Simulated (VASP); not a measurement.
# Eu (Fm-3m) in VASP: notebook

Runs on Eu. Level: LDA+U. Tasks: single point.

All numbers are computed with VASP 6.6.1; they aren't measurements. Logs are shortened: lines on timing, memory, paths and dates and some standing lists are left out, and cuts for length are marked.

**1. The cell of the first run**

The structure is cubic, space group Fm-3m (No. 225). The conventional cell has a = 5.579 Å, b = 5.579 Å, c = 5.579 Å, α = 90.00°, β = 90.00°, γ = 90.00°. Eu (site symmetry m-3m) has 12 Eu at 3.94 Å within 5.2 Å.

**2. Single point, LDA+U, collinear spin, ferromagnetic start**

The input, INCAR:

```
ALGO = Normal ; EDIFF = 1E-6
ENCUT = 520 ; GGA = CA
ISIF = 2 ; ISMEAR = -1
ISPIN = 2 ; LASPH = True
LCHARG = False ; LDAU = True
LDAUJ = 0 ; LDAUL = 3
LDAUPRINT = 1 ; LDAUTYPE = 2
LDAUU = 6 ; LMAXMIX = 6
LORBIT = 11 ; LREAL = False
LWAVE = False ; MAGMOM = 7
NBANDS = 18 ; NELM = 150
PREC = Accurate ; SIGMA = 0.1
```

The input, KPOINTS:

```
k-points
0
Gamma
  12 12 12
```

The input, POSCAR:

```
Eu
1.0
    0.0000000000      2.7893026914      2.7893026914
    2.7893026914      0.0000000000      2.7893026914
    2.7893026914      2.7893026914      0.0000000000
Eu
1
Direct
    0.0000000000      0.0000000000      0.0000000000
```

Potentials or basis: VASP PAW PBE potentials, release 64 (Eu).

The run is started by

```
cat potpaw_PBE.64/Eu/POTCAR > POTCAR
mpirun -np 1 vasp_std > vasp.out
```

OUTCAR:

```text
EDIFF = 1E-6
   ENCUT = 520
   GGA = CA
   ISIF = 2
   ISMEAR = -1
   ISPIN = 2
   LASPH = True
   LORBIT = 11
   LREAL = False
   NELM = 150
   PREC = Accurate

 ion  position               nearest neighbor table
   1  0.000  0.000  0.000-

  LATTYP: Found a face centered cubic cell.
 ALAT       =     5.5786053828

  Lattice vectors:

 A1 = (   0.0000000000,   2.7893026914,   2.7893026914)
 A2 = (   2.7893026914,   0.0000000000,   2.7893026914)
 A3 = (   2.7893026914,   2.7893026914,   0.0000000000)

Analysis of symmetry for initial positions (statically):
=====================================================================
 Subroutine PRICEL returns:
 Original cell was already a primitive cell.

 Routine SETGRP: Setting up the symmetry group for a
 face centered cubic supercell.

 Subroutine GETGRP returns: Found 48 space group operations
 (whereof 48 operations were pure point group operations)
 out of a pool of 48 trial point group operations.

The static configuration has the point symmetry O_h .

Analysis of symmetry for dynamics (positions and initial velocities):
=====================================================================
 Subroutine PRICEL returns:
 Original cell was already a primitive cell.

 Routine SETGRP: Setting up the symmetry group for a
 face centered cubic supercell.

 Subroutine GETGRP returns: Found 48 space group operations
 (whereof 48 operations were pure point group operations)
 out of a pool of 48 trial point group operations.

The dynamic configuration has the point symmetry O_h .

Analysis of structural, dynamic, and magnetic symmetry:
=====================================================================
 Subroutine PRICEL returns:
 Original cell was already a primitive cell.

 Routine SETGRP: Setting up the symmetry group for a
 face centered cubic supercell.

 Subroutine GETGRP returns: Found 48 space group operations
 (whereof 48 operations were pure point group operations)
 out of a pool of 48 trial point group operations.

The overall configuration has the point symmetry O_h .

 Subroutine INISYM returns: Found 48 space group operations
 (whereof 48 operations are pure point group operations),
 and found     1 'primitive' translations

----------------------------------------------------------------------------------------

                                     Primitive cell

  volume of cell :      43.4027

  direct lattice vectors                    reciprocal lattice vectors
     0.000000000  2.789302691  2.789302691    -0.179256271  0.179256271  0.179256271
     2.789302691  0.000000000  2.789302691     0.179256271 -0.179256271  0.179256271
     2.789302691  2.789302691  0.000000000     0.179256271  0.179256271 -0.179256271

  length of vectors
     3.944669696  3.944669696  3.944669696     0.310480969  0.310480969  0.310480969

  position of ions in fractional coordinates (direct lattice)
     0.000000000  0.000000000  0.000000000

  ion indices of the primitive-cell ions
   primitive index   ion index
                 1           1

----------------------------------------------------------------------------------------

 KPOINTS: k-points

Automatic generation of k-mesh.
 Grid dimensions read from file:
 generate k-points for:   12   12   12

 Generating k-lattice:

  Cartesian coordinates                     Fractional coordinates (reciprocal lattice)
    -0.014938023  0.014938023  0.014938023     0.083333333  0.000000000  0.000000000
     0.014938023 -0.014938023  0.014938023     0.000000000  0.083333333  0.000000000
     0.014938023  0.014938023 -0.014938023     0.000000000  0.000000000  0.083333333

  Length of vectors
     0.025873414  0.025873414  0.025873414

[... 45 lines left out ...]
   ISTART =      0    job   : 0-new  1-cont  2-samecut
   ICHARG =      2    charge: 1-file 2-atom 10-const
   ISPIN  =      2    spin polarized calculation?
   LNONCOLLINEAR =      F non collinear calculations
   LSORBIT =      F    spin-orbit coupling
   LASPH  =      T    aspherical Exc in radial PAW
   ENCUT  =  520.0 eV  38.22 Ry    6.18 a.u.   7.33  7.33  7.33*2*pi/ulx,y,z
   NELM   =    150;   NELMIN=  2; NELMDL= -5     # of ELM steps
   EDIFF  = 0.1E-05   stopping-criterion for ELM
   LREAL  =      F    real-space projection
   EDIFFG = 0.1E-04   stopping-criterion for IOM
   NSW    =      0    number of steps for IOM
   IBRION =     -1    ionic relax: 0-MD 1-quasi-New 2-CG
   NFREE  =      0    steps in history (QN), initial steepest desc. (CG)
   ISIF   =      2    stress and relaxation
   ISYM   =      2    0-nonsym 1-usesym 2-fastsym
   POTIM  = 0.5000    time-step for ionic-motion
   TEBEG  =    0.0;   TEEND  =   0.0 temperature during run
   PSTRESS=    0.0 pullay stress
   NELECT =      17.0000    total number of electrons
   NUPDOWN=      -1.0000    fix difference up-down
   EMIN   =  10.00;   EMAX   =-10.00  energy-range for DOS
   EFERMI =   0.00;   METHOD = LEGACY
   ISMEAR =    -1;   SIGMA  =   0.10  broadening in eV -4-tet -1-fermi 0-gaus
   EFERMI_NEDOS =   21; number of points for ismear=-14 and -15
   IALGO  =     38    algorithm
   IMIX   =      4    mixing-type and parameters
     AMIX     =   0.40;   BMIX     =  1.00
     AMIX_MAG =   1.60;   BMIX_MAG =  1.00
  volume/ion in A,a.u.               =      43.40       292.90
  Fermi-wavevector in a.u.,A,eV,Ry     =   1.197803  2.263520 19.520723  1.434733
  Thomas-Fermi vector in A             =   2.333709
   LORBIT       =     11    0 simple, 1 ext, 2 COOP (PROOUT), +10 PAW based schemes
 LDA+U is selected, type is set to LDAUTYPE =  2
   angular momentum for each species LDAUL =     3
   U (eV)           for each species LDAUU =   6.0
   J (eV)           for each species LDAUJ =   0.0
   GGA     = CA    functional components
   LHFCALC =     F    Hartree Fock is set to
   AEXX    =    0.0000 exact exchange contribution
   IVDW    =     0    specifies the selected vdW correction
   LEPSILON=     F    determine dielectric tensor
   LRPA    =     F    only Hartree local field effects (RPA)
 spin polarized calculation
  energy-cutoff  :      520.00
  volume of cell :       43.40
 maximum number of plane-waves:      1211
 NGX is ok and might be reduce to    30
   NGX = 15   NGY = 15   NGZ = 15

atom =   1  type =  1  l = 3

 onsite density matrix

spin component  1

  0.9750  0.0000 -0.0008  0.0000 -0.0000 -0.0000  0.0000
  0.0000  0.9693  0.0000 -0.0000  0.0000  0.0000 -0.0000
 -0.0008  0.0000  0.9754  0.0000  0.0000 -0.0000 -0.0000
  0.0000 -0.0000  0.0000  0.9744 -0.0000  0.0000 -0.0000
 -0.0000  0.0000  0.0000 -0.0000  0.9754  0.0000  0.0008
 -0.0000  0.0000 -0.0000  0.0000  0.0000  0.9760 -0.0000
  0.0000 -0.0000 -0.0000 -0.0000  0.0008 -0.0000  0.9750

spin component  2

  0.0001  0.0000 -0.0000 -0.0000  0.0000  0.0000 -0.0000
  0.0000  0.0000 -0.0000  0.0000 -0.0000 -0.0000 -0.0000
 -0.0000 -0.0000  0.0001 -0.0000  0.0000 -0.0000  0.0000
 -0.0000  0.0000 -0.0000  0.0001  0.0000 -0.0000  0.0000
  0.0000 -0.0000  0.0000  0.0000  0.0001 -0.0000  0.0000
  0.0000 -0.0000 -0.0000 -0.0000 -0.0000  0.0001  0.0000
 -0.0000 -0.0000  0.0000  0.0000  0.0000  0.0000  0.0001

 occupancies and eigenvectors

  o =  0.0000  v =  0.0000  0.0000  0.0000  0.0000  0.0000  0.0000  0.0000  0.0000 -1.0000 -0.0000  0.0000 -0.0000 -0.0000 -0.0000      0.0000  0.0000  0.0000  0.0000  0.0000  0.0000  0.0000  0.0000  0.0000  0.0000  0.0000  0.0000  0.0000  0.0000
  o =  0.0001  v =  0.0000  0.0000  0.0000  0.0000  0.0000  0.0000  0.0000  0.0023 -0.0000  0.0018 -0.0001 -0.6124 -0.0000  0.7906      0.0000  0.0000  0.0000  0.0000  0.0000  0.0000  0.0000  0.0000  0.0000  0.0000  0.0000  0.0000  0.0000  0.0000
  o =  0.0001  v =  0.0000  0.0000  0.0000  0.0000  0.0000  0.0000  0.0000  0.7906  0.0000  0.6124  0.0002  0.0018  0.0000 -0.0023      0.0000  0.0000  0.0000  0.0000  0.0000  0.0000  0.0000  0.0000  0.0000  0.0000  0.0000  0.0000  0.0000  0.0000
  o =  0.0001  v =  0.0000  0.0000  0.0000  0.0000  0.0000  0.0000  0.0000 -0.0002  0.0000 -0.0002  1.0000 -0.0001  0.0000  0.0001      0.0000  0.0000  0.0000  0.0000  0.0000  0.0000  0.0000  0.0000  0.0000  0.0000  0.0000  0.0000  0.0000  0.0000
  o =  0.0001  v =  0.0000  0.0000  0.0000  0.0000  0.0000  0.0000  0.0000  0.0006  0.0000 -0.0008  0.0000 -0.0011 -1.0000 -0.0009      0.0000  0.0000  0.0000  0.0000  0.0000  0.0000  0.0000  0.0000  0.0000  0.0000  0.0000  0.0000  0.0000  0.0000
  o =  0.0001  v =  0.0000  0.0000  0.0000  0.0000  0.0000  0.0000  0.0000 -0.0009  0.0000  0.0011 -0.0000 -0.7906  0.0015 -0.6124      0.0000  0.0000  0.0000  0.0000  0.0000  0.0000  0.0000  0.0000  0.0000  0.0000  0.0000  0.0000  0.0000  0.0000
  o =  0.0001  v =  0.0000  0.0000  0.0000  0.0000  0.0000  0.0000  0.0000 -0.6124 -0.0000  0.7906 -0.0000  0.0011 -0.0010  0.0009      0.0000  0.0000  0.0000  0.0000  0.0000  0.0000  0.0000  0.0000  0.0000  0.0000  0.0000  0.0000  0.0000  0.0000
  o =  0.9693  v = -0.0000 -1.0000 -0.0000 -0.0000  0.0000  0.0000 -0.0000  0.0000  0.0000  0.0000  0.0000  0.0000  0.0000  0.0000      0.0000  0.0000  0.0000  0.0000  0.0000  0.0000  0.0000  0.0000  0.0000  0.0000  0.0000  0.0000  0.0000  0.0000
  o =  0.9744  v =  0.0003  0.0000  0.0002 -1.0000  0.0061  0.0000 -0.0078  0.0000  0.0000  0.0000  0.0000  0.0000  0.0000  0.0000      0.0000  0.0000  0.0000  0.0000  0.0000  0.0000  0.0000  0.0000  0.0000  0.0000  0.0000  0.0000  0.0000  0.0000
  o =  0.9744  v =  0.0002  0.0000  0.0002  0.0099  0.6123 -0.0000 -0.7905  0.0000  0.0000  0.0000  0.0000  0.0000  0.0000  0.0000      0.0000  0.0000  0.0000  0.0000  0.0000  0.0000  0.0000  0.0000  0.0000  0.0000  0.0000  0.0000  0.0000  0.0000
  o =  0.9744  v =  0.7906 -0.0000  0.6124  0.0003 -0.0002  0.0000  0.0002  0.0000  0.0000  0.0000  0.0000  0.0000  0.0000  0.0000      0.0000  0.0000  0.0000  0.0000  0.0000  0.0000  0.0000  0.0000  0.0000  0.0000  0.0000  0.0000  0.0000  0.0000
  o =  0.9760  v =  0.0003  0.0000 -0.0003  0.0000  0.7849 -0.1199  0.6080  0.0000  0.0000  0.0000  0.0000  0.0000  0.0000  0.0000      0.0000  0.0000  0.0000  0.0000  0.0000  0.0000  0.0000  0.0000  0.0000  0.0000  0.0000  0.0000  0.0000  0.0000
  o =  0.9760  v = -0.6124 -0.0000  0.7906  0.0000  0.0003 -0.0001  0.0003  0.0000  0.0000  0.0000  0.0000  0.0000  0.0000  0.0000      0.0000  0.0000  0.0000  0.0000  0.0000  0.0000  0.0000  0.0000  0.0000  0.0000  0.0000  0.0000  0.0000  0.0000
  o =  0.9760  v =  0.0000 -0.0000 -0.0000 -0.0000 -0.0948 -0.9928 -0.0734  0.0000  0.0000  0.0000  0.0000  0.0000  0.0000  0.0000      0.0000  0.0000  0.0000  0.0000  0.0000  0.0000  0.0000  0.0000  0.0000  0.0000  0.0000  0.0000  0.0000  0.0000

 number of electron      17.0000004 magnetization       7.3947817

 Free energy of the ion-electron system (eV)
  ---------------------------------------------------
  ext. energy  EPLUGINS =         0.00000000
  ---------------------------------------------------
  free energy    TOTEN  =       -10.61754986 eV

  energy without entropy =      -10.57416392  energy(sigma->0) =      -10.59585689

 E-fermi :   1.6813     XC(G=0):  -8.9186

 val. band max:        1.6607233287   @ k =  -0.3333   0.5000   0.1667
 cond. band min:       1.6838822519   @ k =  -0.4167   0.3333   0.0833
 fundamental gap:      0.0231589231
 Fermi energy:         1.6813480420

 spin component 1

 k-point     1 :       0.0000    0.0000    0.0000
  band No.  band energies     occupation
      1     -38.8755      1.00000
      2     -17.7545      1.00000
      3     -17.7545      1.00000
      4     -17.7545      1.00000
      5      -2.5077      1.00000
      6      -0.2251      1.00000
[... 1001 lines left out ...]
     17      10.1476      0.00000
     18      10.1966      0.00000

 [... further k-points ...]

------------------------ aborting loop because EDIFF is reached ----------------------------------------

  FORCE on cell =-STRESS in cart. coord.  units (eV):
  Direction    XX          YY          ZZ          XY          YZ          ZX
  --------------------------------------------------------------------------------------
  -------------------------------------------------------------------------------------
  Total       -0.2852686     -0.2852686     -0.2852686     -0.0000000     -0.0000000     -0.0000000
  in kB      -10.5304658    -10.5304658    -10.5304658     -0.0000000     -0.0000000     -0.0000000
  external PRESSURE =     -10.5304658 kB  Pullay stress =       0.0000000 kB

 VOLUME and BASIS-vectors are now :
 -----------------------------------------------------------------------------
  energy-cutoff  :      520.00
  volume of cell :       43.40
      direct lattice vectors                 reciprocal lattice vectors
     0.000000000  2.789302691  2.789302691    -0.179256271  0.179256271  0.179256271
     2.789302691  0.000000000  2.789302691     0.179256271 -0.179256271  0.179256271
     2.789302691  2.789302691  0.000000000     0.179256271  0.179256271 -0.179256271

 POSITION                                       TOTAL-FORCE (eV/Angst)
 -----------------------------------------------------------------------------------
      0.00000      0.00000      0.00000         0.000000      0.000000      0.000000
 -----------------------------------------------------------------------------------
    total drift:                               -0.000000     -0.000000      0.000000

  FREE ENERGIE OF THE ION-ELECTRON SYSTEM (eV)
  ---------------------------------------------------
  free  energy   TOTEN  =       -10.6175498560 eV

  energy  without entropy=      -10.5741639163  energy(sigma->0) =      -10.59585689

 total charge

# of ion       s       p       d       f       tot
--------------------------------------------------
    1        2.080   5.673   0.247   6.814  14.814

 magnetization (x)

# of ion       s       p       d       f       tot
--------------------------------------------------
    1        0.001  -0.078   0.115   6.813   6.851
```

Run time: 2 min. Hardware: 1 thread of Intel Xeon Platinum 8375C at 2.90GHz (Ice Lake), shared host; peak memory 0.23 GiB.

Results:

- Free energy: -10.6175 eV
- Pressure: -1.1 GPa
- Net moment: 7.39 μB per cell
- Site moments: Eu +6.85 μB
- Valence electrons inside the program's atomic spheres: Eu 14.81

Levels at points of the mesh, in eV from the Fermi level:
Spin up:
```csv
k point,band 8,band 9,band 10,band 11,band 12,band 13,band 14,band 15,band 16,band 17
"(0.00, 0.00, 0.00)",-1.84,-1.84,-1.72,-1.72,-1.72,1.96,1.96,1.96,3.83,3.83
"(0.50, 0.00, 0.00)",-1.76,-1.74,-1.74,-1.72,-1.64,0.75,1.79,1.79,5.24,5.24
"(0.50, 0.50, 0.00)",-1.80,-1.76,-1.76,-1.72,-1.30,-0.41,2.00,5.26,5.66,5.67
```
Spin down:
```
           k point  band 3  band 4  band 5  band 6  band 7  band 8
(0.00, 0.00, 0.00)  -17.21  -17.21   -3.57    2.87    2.87    2.87
(0.50, 0.00, 0.00)  -17.28  -17.28   -0.96    1.44    2.66    2.66
(0.50, 0.50, 0.00)  -17.41  -17.41   -0.67    0.33    2.71    6.47
```

Eigenvalues of the final occupation matrices:
```csv
site,spin,trace,eigenvalues
site 1 f,1,6.82,0.97 0.97 0.97 0.97 0.98 0.98 0.98
site 1 f,2,0.00,0.00 0.00 0.00 0.00 0.00 0.00 0.00
```

Caveat: the PAW data sets were made with another functional, which shifts forces and pressure a little; spin-orbit coupling is left out, which moves the levels of the heavy elements. The state reached can hang on the start; a lower one may exist.

**3. Single point, LDA+U, collinear spin, ferromagnetic start**

The input, INCAR:

```
SYSTEM = Eu
PREC     = Accurate       ! precision mode
ENCUT    = 520            ! plane-wave cutoff, eV
EDIFF    = 1E-6           ! SCF threshold, eV
ISMEAR   = -1             ! smearing method
SIGMA    = 0.1            ! smearing width, eV
LREAL    = .FALSE.        ! projectors in reciprocal space
LASPH    = .TRUE.         ! aspherical terms in the spheres
NELM     = 150            ! most SCF steps
ALGO     = Normal         ! electronic algorithm
ISIF     = 2              ! what is computed and relaxed
LWAVE    = .FALSE.        ! write WAVECAR
LCHARG   = .FALSE.        ! write CHGCAR
ISPIN    = 2              ! spin polarisation
MAGMOM   = 7.2            ! initial moments
LORBIT   = 11             ! projections on sites
LMAXMIX  = 6              ! l up to which the mixer works
LDAU     = .TRUE.         ! DFT+U
LDAUTYPE = 2            
LDAUL    = 3              ! shell
LDAUU    = 6              ! U, eV
LDAUJ    = 0            
LDAUPRINT= 1            
GGA      = CA             ! functional
NBANDS   = 18             ! bands
```

The input, KPOINTS:

```
regular mesh
0
G
  12 12 12
  0 0 0
```

POSCAR is that of step 2.

Potentials or basis: VASP PAW PBE potentials, release 64 (Eu).

The run is started by

```
cat potpaw_PBE.64/Eu/POTCAR > POTCAR
mpirun -np 1 vasp_std > vasp.out
```

It took 2.6 min on 1 thread of Intel Xeon Platinum 8375C at 2.90GHz (Ice Lake), shared host; peak memory 0.23 GiB.

The run converged. Its results:

| Item | Value |
| --- | --- |
| Free energy | -10.6175 eV |
| Pressure | -1.0 GPa |
| Net moment | 7.39 μB per cell |
| Site moments | Eu +6.85 μB |
| Valence electrons inside the program's atomic spheres | Eu 14.81 |

Levels at points of the mesh, in eV from the Fermi level:
Spin up:
| k point | band 10 | band 11 | band 12 | band 13 | band 14 | band 15 |
| --- | --- | --- | --- | --- | --- | --- |
| (0.00, 0.00, 0.00) | -1.72 | -1.72 | -1.72 | 1.96 | 1.96 | 1.96 |
| (0.50, 0.00, 0.00) | -1.74 | -1.72 | -1.64 | 0.75 | 1.79 | 1.79 |
| (0.50, 0.50, 0.00) | -1.76 | -1.72 | -1.30 | -0.41 | 2.00 | 5.26 |
Spin down:
| k point | band 3 | band 4 | band 5 | band 6 | band 7 | band 8 |
| --- | --- | --- | --- | --- | --- | --- |
| (0.00, 0.00, 0.00) | -17.21 | -17.21 | -3.57 | 2.87 | 2.87 | 2.87 |
| (0.50, 0.00, 0.00) | -17.28 | -17.28 | -0.96 | 1.44 | 2.66 | 2.66 |
| (0.50, 0.50, 0.00) | -17.41 | -17.41 | -0.67 | 0.33 | 2.71 | 6.47 |

Eigenvalues of the final occupation matrices:
```csv
site,spin,trace,eigenvalues
site 1 f,1,6.82,0.97 0.97 0.97 0.97 0.98 0.98 0.98
site 1 f,2,0.00,0.00 0.00 0.00 0.00 0.00 0.00 0.00
```

Caveat: the PAW data sets were made with another functional, which shifts forces and pressure a little; spin-orbit coupling is left out, which moves the levels of the heavy elements. The state reached can hang on the start; a lower one may exist.
